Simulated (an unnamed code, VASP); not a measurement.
# Co3O4 in two plane-wave programs, part 2 of 2

Wanted: the spread between two codes on one cell, functional and k mesh. The cell is taken from a series of runs on this material, whose earlier steps may have relaxed, scaled, displaced or heated it; both programs get it as it stands.

VASP 6.6.1 and the unnamed code.

So far: The starting structure; the unnamed code: relaxation of cell and atoms, PBE with D3(BJ).

In doubt: warnings of the run leave room for a lower electronic state (step 2), so energies may not be the lowest and differences between runs may mislead.

## 3. VASP: relaxation of cell and atoms, PBE with D3(BJ)

Level of this step: PBE with D3(BJ), spin-polarised from a ferromagnetic start; plane waves and PAW (Co, O) (VASP).

The same cell, functional, mesh and smearing now go to VASP, with its own data sets.

Lines of VASP's logs that name or quote its potential files are left out.

File INCAR:

```
SYSTEM = Co3O4
PREC = Accurate
ENCUT = 600
EDIFF = 1E-07
NELM = 200
ISMEAR = 0
SIGMA = 0.02
LREAL = .FALSE.
ALGO = Normal
GGA = PE
IVDW = 12
NBANDS = 76
ISPIN = 2
MAGMOM = 0.11 0.11 0.11 0.11 2.16 2.16 0.07 0.07 0.07 0.07 0.07 0.07 0.07 0.07
LASPH = .TRUE.
LMAXMIX = 4
LORBIT = 11
LWAVE = .FALSE.
LCHARG = .FALSE.
ISIF = 3
IBRION = 2
NSW = 80
EDIFFG = -0.005
GGA_COMPAT = .FALSE.
NELMIN = 4
KPAR = 4
```

File POSCAR:

```
Co3O4
1.0
    0.0000000000      4.0325000000      4.0325000000
    4.0325000000      0.0000000000      4.0325000000
    4.0325000000      4.0325000000      0.0000000000
Co O
6 8
Direct
    0.6250000000      0.6250000000      0.6250000000
    0.1250000000      0.6250000000      0.6250000000
    0.6250000000      0.6250000000      0.1250000000
    0.6250000000      0.1250000000      0.6250000000
    0.0000000000      0.0000000000      0.0000000000
    0.2500000000      0.2500000000      0.2500000000
    0.3880000000      0.3880000000      0.3880000000
    0.4140000000      0.8620000000      0.8620000000
    0.3880000000      0.3880000000      0.8360000000
    0.8620000000      0.4140000000      0.8620000000
    0.8360000000      0.3880000000      0.3880000000
    0.8620000000      0.8620000000      0.8620000000
    0.3880000000      0.8360000000      0.3880000000
    0.8620000000      0.8620000000      0.4140000000
```

File KPOINTS:

```
Automatic mesh
0
Gamma
6 6 6
0 0 0
```

Potentials, in the order of the species: Co and O (PBE family, release 64).

Command:

```console
mpirun -np 4 vasp_std
```

Numbers of over 12 decimals in the logs are rounded to 6 here.

Log:

```text
[banner, memory and clock lines left out]
running    4 mpi-ranks, on    1 nodes
 distrk:  each k-point on    1 cores,    4 groups
 distr:  one band on    1 cores,    1 groups

 POSCAR found type information on POSCAR CoO
 POSCAR found :  2 types and      14 ions
 LDA part: xc-table for (Slater+PW92), standard interpolation
 POSCAR, INCAR and KPOINTS ok, starting setup
 FFT: planning ... GRIDC
 FFT: planning ... GRID_SOFT
 FFT: planning ... GRID
 WAVECAR not read
 entering main loop
       N       E                     dE             d eps       ncg     rms          rms(c)
DAV:   1     0.130013008389E+04    0.13001E+04   -0.48255E+04  4864   0.184E+03
DAV:   2     0.122419925700E+03   -0.11777E+04   -0.10590E+04  4912   0.473E+02
DAV:   3    -0.102073617229E+03   -0.22449E+03   -0.20449E+03  5096   0.215E+02
DAV:   4    -0.117813067963E+03   -0.15739E+02   -0.15333E+02  5740   0.587E+01
DAV:   5    -0.118179200793E+03   -0.36613E+00   -0.36489E+00  5712   0.902E+00    0.497E+01
DAV:   6    -0.114622635109E+03    0.35566E+01   -0.12428E+02  6960   0.120E+02    0.666E+01
DAV:   7    -0.103769148401E+03    0.10853E+02   -0.65365E+01  6336   0.141E+02    0.565E+01
DAV:   8    -0.986569599890E+02    0.51122E+01   -0.62444E+01  6908   0.549E+01    0.301E+01
DAV:   9    -0.948798671346E+02    0.37771E+01   -0.55528E+00  6852   0.321E+01    0.101E+01
DAV:  10    -0.955309930110E+02   -0.65113E+00   -0.12100E+00  6128   0.117E+01    0.111E+01
DAV:  11    -0.961032800634E+02   -0.57229E+00   -0.18376E-01  6804   0.464E+00    0.808E+00
DAV:  12    -0.964675338135E+02   -0.36425E+00   -0.20881E-01  7620   0.814E+00    0.337E+00
DAV:  13    -0.964288268430E+02    0.38707E-01   -0.11001E-01  6784   0.330E+00    0.168E+00
DAV:  14    -0.964099032291E+02    0.18924E-01   -0.32233E-02  7276   0.255E+00    0.108E+00
DAV:  15    -0.964202805616E+02   -0.10377E-01   -0.17072E-02  6436   0.133E+00    0.259E-01
DAV:  16    -0.964203792251E+02   -0.98664E-04   -0.15948E-03  5652   0.307E-01    0.120E-01
DAV:  17    -0.964203866557E+02   -0.74306E-05   -0.46725E-04  5968   0.207E-01    0.889E-02
DAV:  18    -0.964204379169E+02   -0.51261E-04   -0.47360E-05  6312   0.760E-02    0.388E-02
DAV:  19    -0.964204305152E+02    0.74017E-05   -0.10784E-05  7300   0.509E-02    0.290E-02
DAV:  20    -0.964204340279E+02   -0.35127E-05   -0.55433E-06  6404   0.280E-02    0.128E-02
DAV:  21    -0.964204350429E+02   -0.10150E-05   -0.14483E-06  6924   0.104E-02    0.357E-03
DAV:  22    -0.964204350467E+02   -0.38381E-08   -0.43310E-07  4532   0.485E-03
   1 F= -.99373779E+02 E0= -.99373779E+02  d E =-.993738E+02  mag=     6.0005
[...]
2 F= -.99379790E+02 E0= -.99379790E+02  d E =-.601080E-02  mag=     6.0000
[...]
3 F= -.99379856E+02 E0= -.99379856E+02  d E =-.607727E-02  mag=     6.0000
[...]
4 F= -.99379880E+02 E0= -.99379880E+02  d E =-.232321E-04  mag=     6.0000
 trial-energy change:   -0.000023  1 .order   -0.000036   -0.000745    0.000674
 step:   0.5018(harm=  0.5150)  dis= 0.00047  next Energy=   -99.380046 (dE=-0.189E-03)
 bond charge predicted
       N       E                     dE             d eps       ncg     rms          rms(c)
DAV:   1    -0.964116747889E+02    0.21351E-02   -0.38457E-02  5140   0.101E+00    0.210E-01
DAV:   2    -0.964113551583E+02    0.31963E-03   -0.24875E-03  6400   0.439E-01    0.141E-01
DAV:   3    -0.964114905253E+02   -0.13537E-03   -0.78911E-04  6696   0.576E-01    0.194E-01
DAV:   4    -0.964112370587E+02    0.25347E-03   -0.27335E-04  6668   0.406E-01    0.751E-02
DAV:   5    -0.964112143494E+02    0.22709E-04   -0.38405E-05  6588   0.950E-02    0.217E-02
DAV:   6    -0.964112119397E+02    0.24097E-05   -0.10787E-05  6280   0.195E-02    0.940E-03
DAV:   7    -0.964112119537E+02   -0.13999E-07   -0.28280E-06  5624   0.181E-02    0.517E-03
DAV:   8    -0.964112120658E+02   -0.11214E-06   -0.15817E-07  3576   0.424E-03    0.157E-03
DAV:   9    -0.964112119991E+02    0.66717E-07   -0.57573E-08  2724   0.138E-03
   5 F= -.99380043E+02 E0= -.99380043E+02  d E =-.186280E-03  mag=     6.0000
 curvature:  -0.27 expect dE=-0.185E-06 dE for cont linesearch -0.180E-06
 trial: gam=-0.02897 g(F)=  0.259E-06 g(S)=  0.422E-06 ort = 0.231E-04 (trialstep = 0.885E+00)
 search vector abs. value=  0.204E-07
 reached required accuracy - stopping structural energy minimisation
```

Hardware: 4 MPI ranks of Intel Xeon Platinum 8488C (Sapphire Rapids), shared host.

From OUTCAR (step 3):

```text
ion  position               nearest neighbor table
   1  0.625  0.625  0.625-   8 1.92  10 1.92  11 1.92  13 1.92   9 1.92  14 1.92   2 2.85   3 2.85
                             4 2.85   3 2.85   4 2.85   2 2.85
   2  0.125  0.625  0.625-   9 1.92  10 1.92  13 1.92  14 1.92   7 1.92  12 1.92   1 2.85   3 2.85
                             4 2.85   1 2.85   3 2.85   4 2.85
   3  0.625  0.625  0.125-   8 1.92  10 1.92  11 1.92  13 1.92  12 1.92   7 1.92   1 2.85   1 2.85
                             2 2.85   4 2.85   4 2.85   2 2.85
   4  0.625  0.125  0.625-   8 1.92   9 1.92  11 1.92  14 1.92  12 1.92   7 1.92   1 2.85   3 2.85
                             1 2.85   2 2.85   3 2.85   2 2.85
   5  0.000  0.000  0.000-  12 1.93  10 1.93   8 1.93  14 1.93
   6  0.250  0.250  0.250-   7 1.93   9 1.93  11 1.93  13 1.93
   7  0.388  0.388  0.388-   2 1.92   3 1.92   4 1.92   6 1.93
   8  0.414  0.862  0.862-   3 1.92   4 1.92   1 1.92   5 1.93
   9  0.388  0.388  0.836-   2 1.92   4 1.92   1 1.92   6 1.93
  10  0.862  0.414  0.862-   2 1.92   3 1.92   1 1.92   5 1.93
  11  0.836  0.388  0.388-   3 1.92   4 1.92   1 1.92   6 1.93
  12  0.862  0.862  0.862-   2 1.92   3 1.92   4 1.92   5 1.93
  13  0.388  0.836  0.388-   2 1.92   3 1.92   1 1.92   6 1.93
  14  0.862  0.862  0.414-   2 1.92   4 1.92   1 1.92   5 1.93

  LATTYP: Found a face centered cubic cell.
 ALAT       =     8.0650000000

 Subroutine GETGRP returns: Found 48 space group operations
 (whereof 24 operations were pure point group operations)

The static configuration has the point symmetry T_d .
 The point group associated with its full space group is O_h .

 Found     16 irreducible k-points:

   k-points           NKPTS =     16   k-points in BZ     NKDIM =     16   number of bands    NBANDS=     76

   dimension x,y,z NGX =    48 NGY =   48 NGZ =   48
   dimension x,y,z NGXF=    96 NGYF=   96 NGZF=   96

   ENCUT  =  600.0 eV  44.10 Ry    6.64 a.u.  11.39 11.39 11.39*2*pi/ulx,y,z

   NELECT =     102.0000    total number of electrons

 k-points in reciprocal lattice and weights: Automatic mesh
   0.00000000  0.00000000  0.00000000       0.005
   0.16666667  0.00000000  0.00000000       0.037
   0.33333333  0.00000000  0.00000000       0.037
   0.50000000  0.00000000  0.00000000       0.019
   0.16666667  0.16666667  0.00000000       0.028
   0.33333333  0.16666667  0.00000000       0.111
   0.50000000  0.16666667  0.00000000       0.111
  -0.33333333  0.16666667  0.00000000       0.111
  -0.16666667  0.16666667  0.00000000       0.056
[...]
-0.33333333  0.33333333  0.16666667       0.111
  -0.33333333  0.50000000  0.16666667       0.056

 Edisp (eV)   -2.96607

 average (electrostatic) potential at core
       1 -81.7387       2 -81.7387       3 -81.7387       4 -81.7387       5 -81.8307
       6 -81.8307       7 -69.2925       8 -69.2925       9 -69.2925      10 -69.2925
      11 -69.2925      12 -69.2925      13 -69.2925      14 -69.2925

 E-fermi :   7.1901

 spin component 1
 k-point     1 :       0.0000    0.0000    0.0000
  band No.  band energies     occupation
    ...
     50       6.3176      1.00000
     51       6.3176      1.00000
     52       6.5010      1.00000
     53       6.5011      1.00000
     54       6.5011      1.00000
     55       8.7417      0.00000
     56       8.7417      0.00000
     57       8.7419      0.00000
     58       8.8108      0.00000
     59       8.8109      0.00000
    ...

 k-point     2 :       0.1667    0.0000    0.0000
  band No.  band energies     occupation
    ...
     50       6.3640      1.00000
     51       6.4119      1.00000
     52       6.5326      1.00000
     53       6.5326      1.00000
     54       6.6296      1.00000
     55       8.6311      0.00000
     56       8.6874      0.00000
     57       8.6875      0.00000
     58       8.7358      0.00000
     59       8.7359      0.00000
    ...

 k-point     3 :       0.3333    0.0000    0.0000
  band No.  band energies     occupation
    ...
     50       6.4461      1.00000
     51       6.4864      1.00000
     52       6.5998      1.00000
     53       6.5999      1.00000
     54       6.7372      1.00000
     55       8.3989      0.00000
     56       8.5526      0.00000
     57       8.5526      0.00000
     58       8.5695      0.00000
     59       8.5697      0.00000
    ...

 k-point     4 :       0.5000    0.0000    0.0000
  band No.  band energies     occupation
    ...
     50       6.5175      1.00000
     51       6.5176      1.00000
     52       6.6215      1.00000
     53       6.6215      1.00000
     54       6.7656      1.00000
     55       8.2724      0.00000
     56       8.4719      0.00000
     57       8.4721      0.00000
     58       8.4834      0.00000
     59       8.4834      0.00000
    ...

 k-point     5 :       0.1667    0.1667    0.0000
  band No.  band energies     occupation
    ...
     50       6.3799      1.00000
     51       6.3799      1.00000
     52       6.4977      1.00000
     53       6.6598      1.00000
     54       6.6599      1.00000
     55       8.4681      0.00000
     56       8.6644      0.00000
     57       8.6644      0.00000
     58       8.7479      0.00000
     59       8.7479      0.00000
    ...

 k-point     6 :       0.3333    0.1667    0.0000
  band No.  band energies     occupation
    ...
     50       6.4448      1.00000
     51       6.4677      1.00000
     52       6.5480      1.00000
     53       6.7494      1.00000
     54       6.7739      1.00000
     55       8.2488      0.00000
     56       8.4869      0.00000
     57       8.5126      0.00000
     58       8.6405      0.00000
     59       8.6758      0.00000
    ...

 Edisp (eV)   -2.96883

  Total       0.00639     0.00639     0.00639     0.00000     0.00000    -0.00000
  in kB       0.07846     0.07846     0.07846     0.00000     0.00000    -0.00000
  external pressure =        0.08 kB  Pullay stress =        0.00 kB

  energy-cutoff  :      600.00
  volume of cell :      130.48
      direct lattice vectors                 reciprocal lattice vectors
     0.000000000  4.025693834  4.025693834    -0.124202192  0.124202192  0.124202192
     4.025693834  0.000000000  4.025693834     0.124202192 -0.124202192  0.124202192
     4.025693834  4.025693834  0.000000000     0.124202192  0.124202192 -0.124202192

 POSITION                                       TOTAL-FORCE (eV/Angst)
 -----------------------------------------------------------------------------------
      5.03212      5.03212      5.03212        -0.000000     -0.000000     -0.000000
      5.03212      3.01927      3.01927        -0.000000     -0.000000     -0.000000
      3.01927      3.01927      5.03212        -0.000000     -0.000000     -0.000000
      3.01927      5.03212      3.01927        -0.000000     -0.000000     -0.000000
      0.00000      0.00000      0.00000        -0.000000     -0.000000     -0.000000
      2.01285      2.01285      2.01285        -0.000000     -0.000000     -0.000000
      3.11962      3.11962      3.11962        -0.000473     -0.000473     -0.000473
      6.94462      5.13247      5.13247         0.000473     -0.000473     -0.000473
      4.93177      4.93177      3.11962         0.000473      0.000473     -0.000473
      5.13247      6.94462      5.13247        -0.000473      0.000473     -0.000473
      3.11962      4.93177      4.93177        -0.000473      0.000473      0.000473
      6.94462      6.94462      6.94462         0.000473      0.000473      0.000473
      4.93177      3.11962      4.93177         0.000473     -0.000473      0.000473
      5.13247      5.13247      6.94462        -0.000473     -0.000473      0.000473
 -----------------------------------------------------------------------------------
    total drift:                                0.000000      0.000000      0.000000

  FREE ENERGIE OF THE ION-ELECTRON SYSTEM (eV)
  ---------------------------------------------------
  free  energy   TOTEN  =       -99.3800427611 eV

  energy  without entropy=      -99.3800427611  energy(sigma->0) =      -99.38004276

 reached required accuracy - stopping structural energy minimisation

 total charge
# of ion       s       p       d       tot
------------------------------------------
    1        0.416   0.634   7.322   8.373
    2        0.416   0.634   7.322   8.373
    3        0.416   0.634   7.322   8.373
    4        0.416   0.634   7.322   8.373
    5        0.370   0.470   7.191   8.031
    6        0.370   0.470   7.191   8.031
    7        1.556   3.452   0.000   5.008
    8        1.556   3.452   0.000   5.008
    9        1.556   3.452   0.000   5.008
   10        1.556   3.452   0.000   5.008
   11        1.556   3.452   0.000   5.008
   12        1.556   3.452   0.000   5.008
   13        1.556   3.452   0.000   5.008
   14        1.556   3.452   0.000   5.008
--------------------------------------------------
tot         14.857  31.093  43.672  89.622

 magnetization (x)
# of ion       s       p       d       tot
------------------------------------------
    1        0.005   0.009   0.110   0.125
    2        0.005   0.009   0.110   0.125
    3        0.005   0.009   0.110   0.125
    4        0.005   0.009   0.110   0.125
    5        0.010   0.063   2.260   2.333
    6        0.010   0.063   2.260   2.333
    7        0.006   0.066   0.000   0.072
    8        0.006   0.066   0.000   0.072
    9        0.006   0.066   0.000   0.072
   10        0.006   0.066   0.000   0.072
   11        0.006   0.066   0.000   0.072
   12        0.006   0.066   0.000   0.072
   13        0.006   0.066   0.000   0.072
   14        0.006   0.066   0.000   0.072
--------------------------------------------------
tot          0.091   0.692   4.959   5.743

[... 6 further parts left out ...]
```

CONTCAR:

```
Co3O4
   1.00000000000000
     0.0000000000000000    4.0256938336718715    4.0256938336718715
     4.0256938336718715    0.0000000000000000    4.0256938336718715
     4.0256938336718715    4.0256938336718715    0.0000000000000000
  Co              O
     6     8
Direct
     0.6250000000000000    0.6250000000000000    0.6250000000000000
     0.1250000000000000    0.6250000000000000    0.6250000000000000
     0.6250000000000000    0.6250000000000000    0.1250000000000000
     0.6250000000000000    0.1250000000000000    0.6250000000000000
     0.0000000000000000    0.0000000000000000    0.0000000000000000
     0.2500000000000000    0.2500000000000000    0.2500000000000000
     0.3874635420834063    0.3874635420834063    0.3874635420834063
     0.4123906262502262    0.8625364579165935    0.8625364579165935
     0.3874635420834063    0.3874635420834063    0.8376093737497737
     0.8625364579165935    0.4123906262502262    0.8625364579165935
     0.8376093737497737    0.3874635420834063    0.3874635420834063
     0.8625364579165935    0.8625364579165935    0.8625364579165935
     0.3874635420834063    0.8376093737497737    0.3874635420834063
     0.8625364579165935    0.8625364579165935    0.4123906262502262
```

The magnetic state follows from one typed start and may not be the lowest. The run keeps the 48 symmetry operations of its start, so it cannot find a distortion of lower symmetry.

## 4. Comparison

Known differences besides the potentials themselves: VASP starts from the moments at which the unnamed code ended; the data sets hold 150 valence electrons in the unnamed code (on its default PAW (the set named soft_2) files) and 102 in VASP; the cutoff is 420 eV in the unnamed code and 600 eV in VASP; site moments are counted in spheres of each program's own size. Total energies have different zeros and are not compared.

The two programs side by side:

| quantity | unnamed code | VASP | difference |
| --- | --- | --- | --- |
| volume (Å³) | 130.75 | 130.48 | +0.21 % |
| edge a after relaxation, in the typed setting (Å) | 5.697 | 5.693 | +0.07 % |
| total moment (μB) | 6.00 | 6.00 | 0.00 |
| moment on Co6 (μB) | 2.16 | 2.33 | -0.18 |
| moment on Co5 (μB) | 2.16 | 2.33 | -0.18 |
| moment on Co1 (μB) | 0.10 | 0.12 | -0.02 |
| moment on Co2 (μB) | 0.10 | 0.12 | -0.02 |
| moment on Co4 (μB) | 0.10 | 0.12 | -0.02 |
| moment on Co3 (μB) | 0.10 | 0.12 | -0.02 |
| moment on O7 (μB) | 0.07 | 0.07 | 0.00 |
| moment on O8 (μB) | 0.07 | 0.07 | 0.00 |

## 5. What came out

```yaml
difference_in_volume_relaxation_of_cell_and_atoms_pbe_with_d3_bj: 0.21 %
```

What this shows: The difference in volume is 0.21 % (relaxation of cell and atoms, PBE with D3(BJ)), within the 1.2 % picked in this series as the mark of a large difference, as far as the stopping tolerances let one tell. The data sets hold unlike numbers of valence electrons (150 in the unnamed code and 102 in VASP), so part of the differences may come from the potentials. 2 further pairs of this series are not shown here. Such differences can come from data sets, numerical settings and the points named under the comparisons, not from the functional's error against experiment.

[Lines on the potential files, build, host, timing and source positions are cut from VASP's logs without a mark.]

[Logs are printed without paths, hosts, clocks, repeated set-up lines and the standing remarks that a program may print on its own settings, such as how far it seeks lower states.]

[Hosts, paths, dates, database ids (printed as entryN), source tags and the programs' standing remarks are cut or masked in the printed files.]

[VASP runs that did not converge can be left out without a line of their own.]
